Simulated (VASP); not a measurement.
# Si (P6_3/mmc) in VASP: a series of runs

Runs on Si. Level: PBEsol. Tasks: single point.

Everything below comes from runs of VASP 6.6.1. Logs are shortened: lines on timing, memory, paths and dates and some standing lists are left out, and cuts for length are marked.

### Step 1. The structure

It takes space group P6_3/mmc (No. 194, hexagonal). The conventional cell has a = 3.753 Å, b = 3.753 Å, c = 6.203 Å, α = 90.00°, β = 90.00°, γ = 120.00°. Si (site symmetry 3m) is surrounded by 4 Si at 2.30 to 2.32 Å.

This isn't the form of Si at room conditions, which is diamond.

### Step 2. Single point, PBEsol

Contents of INCAR:

```
SYSTEM = Si
PREC = Accurate
ENCUT = 520
EDIFF = 1E-6
ISMEAR = -1
SIGMA = 0.1
LREAL = .FALSE.
LASPH = .TRUE.
NELM = 60
ALGO = Normal
ISIF = 2
LWAVE = .FALSE.
LCHARG = .FALSE.
GGA = PS
NBANDS = 16
```

Contents of KPOINTS:

```
Automatic mesh
0
G
  7 7 4
  0 0 0
```

Contents of POSCAR:

```
Si
1.0
    3.7531049113      0.0000000000      0.0000000000
   -1.8765529454      3.2502843413      0.0000000000
    0.0000000000      0.0000000000      6.2033485429
Si
4
Direct
    0.3333333333      0.6666666667      0.0630090000
    0.6666666667      0.3333333333      0.5630100000
    0.3333333333      0.6666666667      0.4369910000
    0.6666666667      0.3333333333      0.9369900000
```

Potentials or basis: VASP PAW PBE potentials, release 64 (Si).

Run with:

```console
> cat potpaw_PBE.64/Si/POTCAR > POTCAR
> mpirun -np 1 vasp_std > vasp.out
```

OUTCAR:

```text
SYSTEM = Si
   PREC = Accurate
   ENCUT = 520
   EDIFF = 1E-6
   ISMEAR = -1
   LREAL = .FALSE.
   LASPH = .TRUE.
   NELM = 60
   ISIF = 2
   GGA = PS

 ion  position               nearest neighbor table
   1  0.333  0.667  0.063-   4 2.30   4 2.30   4 2.30   3 2.32
   2  0.667  0.333  0.563-   3 2.30   3 2.30   3 2.30   4 2.32
   3  0.333  0.667  0.437-   2 2.30   2 2.30   2 2.30   1 2.32
   4  0.667  0.333  0.937-   1 2.30   1 2.30   1 2.30   2 2.32

  LATTYP: Found a hexagonal cell.
 ALAT       =     3.7531049113
 C/A-ratio  =     1.6528577510

  Lattice vectors:

 A1 = (   3.7531049113,   0.0000000000,   0.0000000000)
 A2 = (  -1.8765529454,   3.2502843413,   0.0000000000)
 A3 = (   0.0000000000,   0.0000000000,   6.2033485429)

Analysis of symmetry for initial positions (statically):
=====================================================================
 Subroutine PRICEL returns:
 Original cell was already a primitive cell.

 Routine SETGRP: Setting up the symmetry group for a
 hexagonal supercell.

 Subroutine GETGRP returns: Found 24 space group operations
 (whereof 12 operations were pure point group operations)
 out of a pool of 24 trial point group operations.

The static configuration has the point symmetry D_3d.
 The point group associated with its full space group is D_6h.

Analysis of symmetry for dynamics (positions and initial velocities):
=====================================================================
 Subroutine PRICEL returns:
 Original cell was already a primitive cell.

 Routine SETGRP: Setting up the symmetry group for a
 hexagonal supercell.

 Subroutine GETGRP returns: Found 24 space group operations
 (whereof 12 operations were pure point group operations)
 out of a pool of 24 trial point group operations.

The dynamic configuration has the point symmetry D_3d.
 The point group associated with its full space group is D_6h.

 Subroutine INISYM returns: Found 24 space group operations
 (whereof 12 operations are pure point group operations),
 and found     1 'primitive' translations

----------------------------------------------------------------------------------------

                                     Primitive cell

  volume of cell :      75.6725

  direct lattice vectors                    reciprocal lattice vectors
     3.753104911  0.000000000  0.000000000     0.266446056  0.153832735  0.000000000
    -1.876552945  3.250284341  0.000000000     0.000000000  0.307665390  0.000000000
     0.000000000  0.000000000  6.203348543     0.000000000  0.000000000  0.161203259

  length of vectors
     3.753104911  3.753105282  6.203348543     0.307665421  0.307665390  0.161203259

  position of ions in fractional coordinates (direct lattice)
     0.333333333  0.666666667  0.063009000
     0.666666667  0.333333333  0.563010000
     0.333333333  0.666666667  0.436991000
     0.666666667  0.333333333  0.936990000

  ion indices of the primitive-cell ions
   primitive index   ion index
                 1           1
                 2           2
                 3           3
                 4           4

----------------------------------------------------------------------------------------

 KPOINTS: Automatic mesh

Automatic generation of k-mesh.
 Grid dimensions read from file:
 generate k-points for:    7    7    4

 Generating k-lattice:

  Cartesian coordinates                     Fractional coordinates (reciprocal lattice)
     0.038063722  0.021976105  0.000000000     0.142857143  0.000000000  0.000000000
     0.000000000  0.043952199  0.000000000     0.000000000  0.142857143  0.000000000
     0.000000000  0.000000000  0.040300815     0.000000000  0.000000000  0.250000000

  Length of vectors
     0.043952203  0.043952199  0.040300815

  Shift w.r.t. Gamma in fractional coordinates (k-lattice)
     0.000000000  0.000000000  0.000000000

 Subroutine IBZKPT returns following result:
 ===========================================

 Found     24 irreducible k-points:

 Following reciprocal coordinates:
            Coordinates               Weight
  0.000000  0.000000  0.000000      1.000000
  0.142857 -0.000000  0.000000      6.000000
  0.285714 -0.000000  0.000000      6.000000
  0.428571 -0.000000  0.000000      6.000000
  0.142857  0.142857  0.000000      6.000000
  0.285714  0.142857  0.000000     12.000000
[... 16 lines left out ...]
  0.428571  0.142857  0.500000      6.000000
  0.285714  0.285714  0.500000      6.000000
   k-points           NKPTS =     24   k-points in BZ     NKDIM =     24   number of bands    NBANDS=     16
   number of dos      NEDOS =    301   number of ions     NIONS =      4
   total plane-waves  NPLWV =  37632
   dimension x,y,z NGX =    28 NGY =   28 NGZ =   48
   dimension x,y,z NGXF=    56 NGYF=   56 NGZF=   96
   ions per type =               4
   NGX,Y,Z   is equivalent  to a cutoff of  12.40, 12.40, 12.86 a.u.
   NGXF,Y,Z  is equivalent  to a cutoff of  24.81, 24.81, 25.73 a.u.
 SYSTEM =  Si
   PREC   = accura    normal or accurate (medium, high low for compatibility)
   ISTART =      0    job   : 0-new  1-cont  2-samecut
   ICHARG =      2    charge: 1-file 2-atom 10-const
   ISPIN  =      1    spin polarized calculation?
   LNONCOLLINEAR =      F non collinear calculations
   LSORBIT =      F    spin-orbit coupling
   LASPH  =      T    aspherical Exc in radial PAW
   ENCUT  =  520.0 eV  38.22 Ry    6.18 a.u.   6.98  6.98 11.53*2*pi/ulx,y,z
   NELM   =     60;   NELMIN=  2; NELMDL= -5     # of ELM steps
   EDIFF  = 0.1E-05   stopping-criterion for ELM
   LREAL  =      F    real-space projection
   EDIFFG = 0.1E-04   stopping-criterion for IOM
   NSW    =      0    number of steps for IOM
   IBRION =     -1    ionic relax: 0-MD 1-quasi-New 2-CG
   NFREE  =      0    steps in history (QN), initial steepest desc. (CG)
   ISIF   =      2    stress and relaxation
   ISYM   =      2    0-nonsym 1-usesym 2-fastsym
   POTIM  = 0.5000    time-step for ionic-motion
   TEBEG  =    0.0;   TEEND  =   0.0 temperature during run
   PSTRESS=    0.0 pullay stress
   NELECT =      16.0000    total number of electrons
   NUPDOWN=      -1.0000    fix difference up-down
   EMIN   =  10.00;   EMAX   =-10.00  energy-range for DOS
   EFERMI =   0.00;   METHOD = LEGACY
   ISMEAR =    -1;   SIGMA  =   0.10  broadening in eV -4-tet -1-fermi 0-gaus
   EFERMI_NEDOS =   21; number of points for ismear=-14 and -15
   IALGO  =     38    algorithm
   IMIX   =      4    mixing-type and parameters
     AMIX     =   0.40;   BMIX     =  1.00
     AMIX_MAG =   1.60;   BMIX_MAG =  1.00
  volume/ion in A,a.u.               =      18.92       127.67
  Fermi-wavevector in a.u.,A,eV,Ry     =   0.975294  1.843038 12.941831  0.951198
  Thomas-Fermi vector in A             =   2.105822
   LORBIT       =      0    0 simple, 1 ext, 2 COOP (PROOUT), +10 PAW based schemes
   GGA     = PS    functional components
   LHFCALC =     F    Hartree Fock is set to
   AEXX    =    0.0000 exact exchange contribution
   IVDW    =     0    specifies the selected vdW correction
   LEPSILON=     F    determine dielectric tensor
   LRPA    =     F    only Hartree local field effects (RPA)
 non-spin polarized calculation
  energy-cutoff  :      520.00
  volume of cell :       75.67
 maximum number of plane-waves:      2047
 NGX is ok and might be reduce to    28
   NGX = 13   NGY = 13   NGZ = 23

 number of electron      15.9999999 magnetization

 Free energy of the ion-electron system (eV)
  ---------------------------------------------------
  ext. energy  EPLUGINS =         0.00000000
  ---------------------------------------------------
  free energy    TOTEN  =       -22.85618412 eV

  energy without entropy =      -22.84998190  energy(sigma->0) =      -22.85308301

 E-fermi :   6.6941     XC(G=0):  -9.7681

 val. band max:        6.6683308284   @ k =   0.0000   0.0000   0.0000
 cond. band min:       6.8935516847   @ k =   0.4286  -0.0000   0.0000
 fundamental gap:      0.2252208563
 Fermi energy:         6.6941255476

 k-point     1 :       0.0000    0.0000    0.0000
  band No.  band energies     occupation
      1      -6.0291      2.00000
      2      -3.5691      2.00000
      3      -0.9384      2.00000
      4       5.0405      2.00000
      5       5.0405      2.00000
      6       6.2728      1.97083
[... 8 lines left out ...]
     15      10.8455      0.00000
     16      12.4639      0.00000

 k-point     2 :       0.1429   -0.0000    0.0000
  band No.  band energies     occupation
      1      -5.7787      2.00000
      2      -3.3147      2.00000
      3      -0.7921      2.00000
      4       3.4169      2.00000
      5       4.5711      2.00000
      6       5.1912      2.00000
[... 8 lines left out ...]
     15      11.7523      0.00000
     16      12.1667      0.00000

 k-point     3 :       0.2857   -0.0000    0.0000
  band No.  band energies     occupation
      1      -5.0489      2.00000
      2      -2.5695      2.00000
      3      -0.6954      2.00000
      4       1.5722      2.00000
      5       2.8883      2.00000
      6       3.8623      2.00000
[... 8 lines left out ...]
     15      13.0132      0.00000
     16      13.3643      0.00000

 k-point     4 :       0.4286   -0.0000    0.0000
  band No.  band energies     occupation
      1      -3.9933      2.00000
      2      -1.7400      2.00000
      3      -1.4704      2.00000
      4       0.9277      2.00000
      5       1.5076      2.00000
      6       3.4474      2.00000
[... 8 lines left out ...]
     15      13.3044      0.00000
     16      14.6392      0.00000
[... 324 lines left out ...]
 k-point    22 :       0.2857    0.1429    0.5000
  band No.  band energies     occupation
      1      -3.5550      2.00000
      2      -3.5548      2.00000
      3       0.2073      2.00000
      4       0.2074      2.00000
      5       3.1894      2.00000
      6       3.1895      2.00000
[... 8 lines left out ...]
     15      12.8178      0.00000
     16      12.8179      0.00000

 k-point    23 :       0.4286    0.1429    0.5000
  band No.  band energies     occupation
      1      -2.7814      2.00000
      2      -2.7813      2.00000
      3      -0.8834      2.00000
      4      -0.8833      2.00000
      5       2.8875      2.00000
      6       2.8876      2.00000
[... 8 lines left out ...]
     15      15.1308      0.00000
     16      15.1309      0.00000

 k-point    24 :       0.2857    0.2857    0.5000
  band No.  band energies     occupation
      1      -2.6381      2.00000
      2      -2.6379      2.00000
      3      -0.7439      2.00000
      4      -0.7438      2.00000
      5       2.0301      2.00000
      6       2.0302      2.00000
[... 8 lines left out ...]
     15      12.5488      0.00000
     16      12.5489      0.00000

------------------------ aborting loop because EDIFF is reached ----------------------------------------

  FORCE on cell =-STRESS in cart. coord.  units (eV):
  Direction    XX          YY          ZZ          XY          YZ          ZX
  --------------------------------------------------------------------------------------
  -------------------------------------------------------------------------------------
  Total        2.9325826      2.9325829      2.8854987     -0.0000004      0.0000000      0.0000000
  in kB       62.0901336     62.0901391     61.0932482     -0.0000094      0.0000000      0.0000000
  external PRESSURE =      61.7578403 kB  Pullay stress =       0.0000000 kB

 VOLUME and BASIS-vectors are now :
 -----------------------------------------------------------------------------
  energy-cutoff  :      520.00
  volume of cell :       75.67
      direct lattice vectors                 reciprocal lattice vectors
     3.753104911  0.000000000  0.000000000     0.266446056  0.153832735  0.000000000
    -1.876552945  3.250284341  0.000000000     0.000000000  0.307665390  0.000000000
     0.000000000  0.000000000  6.203348543     0.000000000  0.000000000  0.161203259

 POSITION                                       TOTAL-FORCE (eV/Angst)
 -----------------------------------------------------------------------------------
     -0.00000      2.16686      0.39087         0.000000     -0.000000      0.022848
      1.87655      1.08343      3.49255         0.000000      0.000000      0.022848
     -0.00000      2.16686      2.71081        -0.000000     -0.000000     -0.022848
      1.87655      1.08343      5.81248        -0.000000      0.000000     -0.022848
 -----------------------------------------------------------------------------------
    total drift:                               -0.000000      0.000000     -0.000297

  FREE ENERGIE OF THE ION-ELECTRON SYSTEM (eV)
  ---------------------------------------------------
  free  energy   TOTEN  =       -22.8561841172 eV

  energy  without entropy=      -22.8499819035  energy(sigma->0) =      -22.85308301
```

Run time: 39 s. Hardware: 1 thread of Intel Xeon 8259CL, shared host; peak memory 0.18 GiB.

Results:

```
Free energy            : -22.8562 eV
Pressure               : 6.2 GPa
Largest force          : 0.023 eV/Å
Band gap on the k mesh : 0.23 eV, indirect (least direct gap 1.11 eV)
```

Forces on the atoms (eV/Å):
```
Si   0.000  0.000  0.023
Si   0.000  0.000  0.023
Si   0.000  0.000 -0.023
Si   0.000  0.000 -0.023
```

Stress tensor (GPa, compression positive):
```
6.21 0.00 0.00
0.00 6.21 0.00
0.00 0.00 6.11
```

Levels at points of the mesh, in eV from the valence-band top:
```csv
k point,band 6,band 7,band 8,band 9,band 10,band 11
"(0.00, 0.00, 0.00)",-0.40,0.00,0.00,1.11,1.90,1.90
"(0.00, 0.00, 0.50)",-1.00,-1.00,-1.00,1.90,1.90,2.90
```

Caveat: the PAW data sets were made with another functional, which shifts forces and pressure a little; an odd mesh through Γ misses points on the zone boundary, where band edges often lie.

[end of part 1 of 3]
